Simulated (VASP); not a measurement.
# HoTe (Fm-3m) in VASP: single point with PBEsol

Aim: the single point of HoTe with PBEsol.

Everything below comes from runs of VASP 6.6.1. Logs are shortened: lines on timing, memory, paths and dates and some standing lists are left out, and cuts for length are marked.

### Step 1. The cell of the first run

Symmetry: Fm-3m, No. 225, cubic system. Conventional cell: a = 6.090 Å, b = 6.090 Å, c = 6.090 Å, α = 90.00°, β = 90.00°, γ = 90.00°. Within 4.0 Å of Ho (site symmetry m-3m) lie 6 Te at 3.04 Å. Te (site symmetry m-3m) has 6 Ho at 3.04 Å within 4.0 Å.

### Step 2. Single point, PBEsol, collinear spin, ferromagnetic start

INCAR reads:

```
SYSTEM = HoTe
ALGO     = Normal         ! electronic algorithm
EDIFF    = 1E-6           ! SCF threshold, eV
ENCUT    = 600            ! plane-wave cutoff, eV
GGA      = PS             ! functional
GGA_COMPAT= .False.      
ISIF     = 2              ! what is computed and relaxed
ISMEAR   = 0              ! smearing method
ISPIN    = 2              ! spin polarisation
LASPH    = .True.         ! aspherical terms in the spheres
LCHARG   = .False.        ! write CHGCAR
LMAXMIX  = 6              ! l up to which the mixer works
LORBIT   = 11             ! projections on sites
LREAL    = .False.        ! projectors in reciprocal space
LWAVE    = .False.        ! write WAVECAR
MAGMOM   = 4 0            ! initial moments
NBANDS   = 24             ! bands
NELM     = 200            ! most SCF steps
PREC     = Accurate       ! precision mode
SIGMA    = 0.05           ! smearing width, eV
```

KPOINTS reads:

```
k-points
0
Gamma
  12 12 12
  0 0 0
```

POSCAR reads:

```
HoTe
1.0
    0.0000000000      3.0450000000      3.0450000000
    3.0450000000      0.0000000000      3.0450000000
    3.0450000000      3.0450000000      0.0000000000
Ho Te
1 1
Direct
    0.0000000000      0.0000000000      0.0000000000
    0.5000000000      0.5000000000      0.5000000000
```

Potentials or basis: VASP PAW PBE potentials, release 64 (Ho, Te).

Run with:

```bash
$ cat potpaw_PBE.64/Ho/POTCAR potpaw_PBE.64/Te/POTCAR > POTCAR
$ mpirun -np 1 vasp_std > vasp.out
```

OUTCAR:

```text
SYSTEM = HoTe
   EDIFF = 1E-6
   ENCUT = 600
   GGA = PS
   ISIF = 2
   ISMEAR = 0
   ISPIN = 2
   LASPH = .True.
   LORBIT = 11
   LREAL = .False.
   NELM = 200
   PREC = Accurate

 ion  position               nearest neighbor table
   1  0.000  0.000  0.000-   2 3.04   2 3.04   2 3.04   2 3.04   2 3.04   2 3.04
   2  0.500  0.500  0.500-   1 3.04   1 3.04   1 3.04   1 3.04   1 3.04   1 3.04

  LATTYP: Found a face centered cubic cell.
 ALAT       =     6.0900000000

  Lattice vectors:

 A1 = (   0.0000000000,   3.0450000000,   3.0450000000)
 A2 = (   3.0450000000,   0.0000000000,   3.0450000000)
 A3 = (   3.0450000000,   3.0450000000,   0.0000000000)

Analysis of symmetry for initial positions (statically):
=====================================================================
 Subroutine PRICEL returns:
 Original cell was already a primitive cell.

 Routine SETGRP: Setting up the symmetry group for a
 face centered cubic supercell.

 Subroutine GETGRP returns: Found 48 space group operations
 (whereof 48 operations were pure point group operations)
 out of a pool of 48 trial point group operations.

The static configuration has the point symmetry O_h .

Analysis of symmetry for dynamics (positions and initial velocities):
=====================================================================
 Subroutine PRICEL returns:
 Original cell was already a primitive cell.

 Routine SETGRP: Setting up the symmetry group for a
 face centered cubic supercell.

 Subroutine GETGRP returns: Found 48 space group operations
 (whereof 48 operations were pure point group operations)
 out of a pool of 48 trial point group operations.

The dynamic configuration has the point symmetry O_h .

Analysis of structural, dynamic, and magnetic symmetry:
=====================================================================
 Subroutine PRICEL returns:
 Original cell was already a primitive cell.

 Routine SETGRP: Setting up the symmetry group for a
 face centered cubic supercell.

 Subroutine GETGRP returns: Found 48 space group operations
 (whereof 48 operations were pure point group operations)
 out of a pool of 48 trial point group operations.

The overall configuration has the point symmetry O_h .

 Subroutine INISYM returns: Found 48 space group operations
 (whereof 48 operations are pure point group operations),
 and found     1 'primitive' translations

----------------------------------------------------------------------------------------

                                     Primitive cell

  volume of cell :      56.4666

  direct lattice vectors                    reciprocal lattice vectors
     0.000000000  3.045000000  3.045000000    -0.164203612  0.164203612  0.164203612
     3.045000000  0.000000000  3.045000000     0.164203612 -0.164203612  0.164203612
     3.045000000  3.045000000  0.000000000     0.164203612  0.164203612 -0.164203612

  length of vectors
     4.306280297  4.306280297  4.306280297     0.284409000  0.284409000  0.284409000

  position of ions in fractional coordinates (direct lattice)
     0.000000000  0.000000000  0.000000000
     0.500000000  0.500000000  0.500000000

  ion indices of the primitive-cell ions
   primitive index   ion index
                 1           1
                 2           2

----------------------------------------------------------------------------------------

 KPOINTS: k-points

Automatic generation of k-mesh.
 Grid dimensions read from file:
 generate k-points for:   12   12   12

 Generating k-lattice:

  Cartesian coordinates                     Fractional coordinates (reciprocal lattice)
    -0.013683634  0.013683634  0.013683634     0.083333333  0.000000000  0.000000000
     0.013683634 -0.013683634  0.013683634     0.000000000  0.083333333  0.000000000
     0.013683634  0.013683634 -0.013683634     0.000000000  0.000000000  0.083333333

  Length of vectors
     0.023700750  0.023700750  0.023700750

  Shift w.r.t. Gamma in fractional coordinates (k-lattice)
     0.000000000  0.000000000  0.000000000

 Subroutine IBZKPT returns following result:
 ===========================================

 Found     72 irreducible k-points:

 Following reciprocal coordinates:
            Coordinates               Weight
  0.000000  0.000000  0.000000      1.000000
  0.083333  0.000000  0.000000      8.000000
  0.166667  0.000000  0.000000      8.000000
  0.250000  0.000000  0.000000      8.000000
  0.333333  0.000000  0.000000      8.000000
  0.416667  0.000000  0.000000      8.000000
[... 16 lines left out ...]
  0.500000  0.166667  0.000000     24.000000
 -0.416667  0.166667  0.000000     24.000000
 [... further k-points ...]
   k-points           NKPTS =     72   k-points in BZ     NKDIM =     72   number of bands    NBANDS=     24
   number of dos      NEDOS =    301   number of ions     NIONS =      2
   total plane-waves  NPLWV =  46656
   dimension x,y,z NGX =    36 NGY =   36 NGZ =   36
   dimension x,y,z NGXF=    72 NGYF=   72 NGZF=   72
   ions per type =               1   1
   NGX,Y,Z   is equivalent  to a cutoff of  13.90, 13.90, 13.90 a.u.
   NGXF,Y,Z  is equivalent  to a cutoff of  27.80, 27.80, 27.80 a.u.
 SYSTEM =  HoTe
   PREC   = accura    normal or accurate (medium, high low for compatibility)
   ISTART =      0    job   : 0-new  1-cont  2-samecut
   ICHARG =      2    charge: 1-file 2-atom 10-const
   ISPIN  =      2    spin polarized calculation?
   LNONCOLLINEAR =      F non collinear calculations
   LSORBIT =      F    spin-orbit coupling
   LASPH  =      T    aspherical Exc in radial PAW
   ENCUT  =  600.0 eV  44.10 Ry    6.64 a.u.   8.60  8.60  8.60*2*pi/ulx,y,z
   NELM   =    200;   NELMIN=  2; NELMDL= -5     # of ELM steps
   EDIFF  = 0.1E-05   stopping-criterion for ELM
   LREAL  =      F    real-space projection
   EDIFFG = 0.1E-04   stopping-criterion for IOM
   NSW    =      0    number of steps for IOM
   IBRION =     -1    ionic relax: 0-MD 1-quasi-New 2-CG
   NFREE  =      0    steps in history (QN), initial steepest desc. (CG)
   ISIF   =      2    stress and relaxation
   ISYM   =      2    0-nonsym 1-usesym 2-fastsym
   POTIM  = 0.5000    time-step for ionic-motion
   TEBEG  =    0.0;   TEEND  =   0.0 temperature during run
   PSTRESS=    0.0 pullay stress
   NELECT =      27.0000    total number of electrons
   NUPDOWN=      -1.0000    fix difference up-down
   EMIN   =  10.00;   EMAX   =-10.00  energy-range for DOS
   EFERMI =   0.00;   METHOD = LEGACY
   ISMEAR =     0;   SIGMA  =   0.05  broadening in eV -4-tet -1-fermi 0-gaus
   EFERMI_NEDOS =   21; number of points for ismear=-14 and -15
   IALGO  =     38    algorithm
   IMIX   =      4    mixing-type and parameters
     AMIX     =   0.40;   BMIX     =  1.00
     AMIX_MAG =   1.60;   BMIX_MAG =  1.00
  volume/ion in A,a.u.               =      28.23       190.53
  Fermi-wavevector in a.u.,A,eV,Ry     =   1.280164  2.419158 22.297482  1.638819
  Thomas-Fermi vector in A             =   2.412607
   LORBIT       =     11    0 simple, 1 ext, 2 COOP (PROOUT), +10 PAW based schemes
   GGA     = PS    functional components
   LHFCALC =     F    Hartree Fock is set to
   AEXX    =    0.0000 exact exchange contribution
   IVDW    =     0    specifies the selected vdW correction
   LEPSILON=     F    determine dielectric tensor
   LRPA    =     F    only Hartree local field effects (RPA)
 spin polarized calculation
 Gauss-broadening in eV      SIGMA  =   0.05
  energy-cutoff  :      600.00
  volume of cell :       56.47
 maximum number of plane-waves:      1900
   NGX = 17   NGY = 17   NGZ = 17

 number of electron      26.9999998 magnetization       3.3632366

 Free energy of the ion-electron system (eV)
  ---------------------------------------------------
  ext. energy  EPLUGINS =         0.00000000
  ---------------------------------------------------
  free energy    TOTEN  =       -13.24786930 eV

  energy without entropy =      -13.23768992  energy(sigma->0) =      -13.24277961

 E-fermi :   6.0273     XC(G=0): -10.3272

 val. band max:        6.0242753706   @ k =  -0.4167   0.2500   0.0000
 cond. band min:       6.0310208034   @ k =  -0.1667   0.0833   0.0000
 fundamental gap:      0.0067454328
 Fermi energy:         6.0273314749

 spin component 1

 k-point     1 :       0.0000    0.0000    0.0000
  band No.  band energies     occupation
      1     -42.4666      1.00000
      2     -17.5094      1.00000
      3     -17.5094      1.00000
      4     -17.5094      1.00000
      5      -6.8863      1.00000
      6       2.6631      1.00000
[... 16 lines left out ...]
     23      17.4274      0.00000
     24      17.4274      0.00000
[... 598 lines left out ...]
      2     -17.6417      1.00000
      3     -17.5416      1.00000
      4     -17.5211      1.00000
      5      -5.7113      1.00000
      6       0.3578      1.00000
[... 16 lines left out ...]
     23      13.6225      0.00000
     24      13.9847      0.00000

 [... further k-points ...]

 spin component 2

 k-point     1 :       0.0000    0.0000    0.0000
  band No.  band energies     occupation
      1     -40.9627      1.00000
      2     -16.4567      1.00000
      3     -16.4567      1.00000
      4     -16.4567      1.00000
      5      -6.8842      1.00000
      6       4.0169      1.00000
[... 16 lines left out ...]
     23      17.6183      0.00000
     24      17.6183      0.00000
[... 598 lines left out ...]
      2     -16.6180      1.00000
      3     -16.4948      1.00000
      4     -16.4702      1.00000
      5      -5.6798      1.00000
      6       0.3867      1.00000
[... 16 lines left out ...]
     23      13.8768      0.00000
     24      14.1750      0.00000

 [... further k-points ...]
[... 5 lines left out ...]
  --------------------------------------------------------------------------------------
  -------------------------------------------------------------------------------------
  Total        0.5074022      0.5074022      0.5074022      0.0000000      0.0000000     -0.0000000
  in kB       14.3969667     14.3969667     14.3969667      0.0000000      0.0000000     -0.0000000
  external PRESSURE =      14.3969667 kB  Pullay stress =       0.0000000 kB

 VOLUME and BASIS-vectors are now :
 -----------------------------------------------------------------------------
  energy-cutoff  :      600.00
  volume of cell :       56.47
      direct lattice vectors                 reciprocal lattice vectors
     0.000000000  3.045000000  3.045000000    -0.164203612  0.164203612  0.164203612
     3.045000000  0.000000000  3.045000000     0.164203612 -0.164203612  0.164203612
     3.045000000  3.045000000  0.000000000     0.164203612  0.164203612 -0.164203612

 POSITION                                       TOTAL-FORCE (eV/Angst)
 -----------------------------------------------------------------------------------
      0.00000      0.00000      0.00000         0.000000      0.000000     -0.000000
      3.04500      3.04500      3.04500         0.000000      0.000000      0.000000
 -----------------------------------------------------------------------------------
    total drift:                               -0.000000      0.000000      0.000000

  FREE ENERGIE OF THE ION-ELECTRON SYSTEM (eV)
  ---------------------------------------------------
  free  energy   TOTEN  =       -13.2478693037 eV

  energy  without entropy=      -13.2376899231  energy(sigma->0) =      -13.24277961

 total charge

# of ion       s       p       d       f       tot
--------------------------------------------------
    1        2.046   5.731   0.417  10.392  18.587
    2        1.337   2.163   0.035   0.000   3.535
--------------------------------------------------
tot          3.383   7.894   0.452  10.392  22.122

 magnetization (x)

# of ion       s       p       d       f       tot
--------------------------------------------------
    1        0.001  -0.027   0.006   3.396   3.375
    2       -0.001  -0.005  -0.004   0.000  -0.010
--------------------------------------------------
tot          0.000  -0.032   0.002   3.396   3.365
```

Wall time 8.9 min (1 thread of Intel Xeon 8481C, shared host); peak memory 0.39 GiB.

What came out:

| Quantity | Value |
| --- | --- |
| Free energy | -13.2479 eV |
| Pressure | 1.4 GPa |
| Net moment | 3.36 μB per cell |
| Site moments | Ho +3.38; Te -0.01 μB |
| Valence electrons inside the program's atomic spheres | Ho 18.59; Te 3.54 |

Caveat: the magnetic or orbital state may not be the lowest; the PAW data sets were made with another functional, which shifts forces and pressure a little; spin-orbit coupling is left out, which moves the levels of the heavy elements; semilocal functionals describe open f shells poorly, which spoils levels, moments and volumes. The state reached can hang on the start; a lower one may exist.
